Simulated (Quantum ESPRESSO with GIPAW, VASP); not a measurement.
# 137Ba shieldings across crystals: VASP against gipaw.x

The database entry behind the starting cell differs from later determinations by our own check (about 0.7 % short), so it need not match the best structure at ambient conditions.

Calculated isotropic shieldings of 137Ba with PBE on the same structures, by gipaw.x (a patched development version of Quantum ESPRESSO, pslibrary recipes); cores included, no shape term, no spin-orbit coupling.

| crystal and site | σ gipaw.x (ppm) |
| --- | --- |
| BaF2 (Fm-3m), Ba1 | 5269.1 |
| BaZrO3 (Pm-3m), Ba1 | 4960.4 |
| BaTiO3 (P4mm), Ba1 | 4835.5 |
| BaTiO3 (Pm-3m), Ba1 | 4834.3 |
| BaO (Fm-3m), Ba1 | 4423.3 |

**Question.** What does VASP (LCHIMAG, its recommended PAW datasets) give for the same sites?

| crystal and site | σ VASP (ppm) | VASP less gipaw.x (ppm) | VASP dataset |
| --- | --- | --- | --- |
| BaF2 (Fm-3m), Ba1 | 5224.3 | -44.9 | Ba_sv |
| BaZrO3 (Pm-3m), Ba1 | 4900.6 | -59.8 | Ba_sv |
| BaTiO3 (P4mm), Ba1 | 4768.0 | -67.5 | Ba_sv |
| BaTiO3 (Pm-3m), Ba1 | 4766.2 | -68.1 | Ba_sv |
| BaO (Fm-3m), Ba1 | 4339.6 | -83.7 | Ba_sv |

VASP lies -64.8 ppm from gipaw.x on average, with a scatter of 12.6 ppm r.m.s. over a range of 846 ppm; a straight line through the pairs has slope 1.046. The slope accounts for most of that scatter: about the line it is 1.4 ppm. The farthest from the mean is BaF2 (Fm-3m), Ba1, by +19.9 ppm.

Wall times in the study that this comes from, which may hold more runs than are used here (PBE), on shared hosts:

| program | run | formula | atoms | k-mesh | cutoff | hardware | runs | wall time |
| --- | --- | --- | --- | --- | --- | --- | --- | --- |
| Quantum ESPRESSO's pw.x | SCF | BaTiO3 | 5 | 7×7×7 | 60 Ry | 4 MPI ranks of Intel Xeon Platinum 8488C (Sapphire Rapids) | 1 | 2.2 min |
| Quantum ESPRESSO's gipaw.x | NMR shieldings | BaTiO3 | 5 | 7×7×7 | 60 Ry | 4 MPI ranks of Intel Xeon Platinum 8488C (Sapphire Rapids) | 1 | 7.8 min |
| VASP | NMR shieldings and field gradients | BaTiO3 | 5 | 10×10×10 | 560 eV | 2 MPI ranks of Intel Xeon Platinum 8488C (Sapphire Rapids) | 1 | not given |
| Quantum ESPRESSO's pw.x | SCF | BaZrO3 | 5 | 7×7×7 | 55 Ry | 4 MPI ranks of Intel Xeon 6975P-C (Granite Rapids) | 1 | 51 s |
| Quantum ESPRESSO's gipaw.x | NMR shieldings | BaZrO3 | 5 | 7×7×7 | 55 Ry | 4 MPI ranks of Intel Xeon 6975P-C (Granite Rapids) | 1 | 2.3 min |
| VASP | NMR shieldings and field gradients | BaZrO3; BaTiO3 | 5 | 6×6×6 to 10×10×10 | 560 eV | 2 MPI ranks of AMD EPYC 7R43 (Zen 3) | 2 | not given |
| Quantum ESPRESSO | SCF | BaTiO3 | 5 | 9×9×9 | 60 Ry | 4 MPI ranks of AMD EPYC 9R45 (Zen 5) | 1 | 51 s |
| Quantum ESPRESSO's gipaw.x | NMR shieldings | BaTiO3; BaO | 2 to 5 | 9×9×9 to 11×11×11 | 55 Ry to 60 Ry | 4 MPI ranks of AMD EPYC 9R45 (Zen 5) | 2 | 82 s to 4.4 min each |
| Quantum ESPRESSO's pw.x | SCF | BaF2 | 3 | 6×6×6 | 55 Ry | 4 MPI ranks of Arm Neoverse V1 | 1 | 8.2 s |
| Quantum ESPRESSO's gipaw.x | NMR shieldings | BaF2 | 3 | 6×6×6 | 55 Ry | 4 MPI ranks of Arm Neoverse V1 | 1 | 57 s |
| VASP | NMR shieldings and field gradients | BaF2 | 3 | 6×6×6 | 560 eV | 2 MPI ranks of Intel Xeon Platinum 8259CL at 2.50GHz (Skylake/Cascade Lake) | 1 | not given |
| Quantum ESPRESSO's pw.x | SCF | BaO | 2 | 11×11×11 | 55 Ry | 4 MPI ranks of AMD EPYC 9R45 (Zen 5) | 1 | 13 s |
| VASP | NMR shieldings and field gradients | BaO | 2 | 12×12×12 | 560 eV | 4 MPI ranks of Intel Xeon 6975P-C (Granite Rapids) | 1 | not given |

Each time is that of one step. Some steps read the files of earlier runs, which need not all be listed here.

[Hosts, paths, dates, database ids (printed as entryN), source tags and the programs' standing remarks are cut or masked in the printed files.]

[This study's Quantum ESPRESSO runs used a patched development version (8.0dev).]
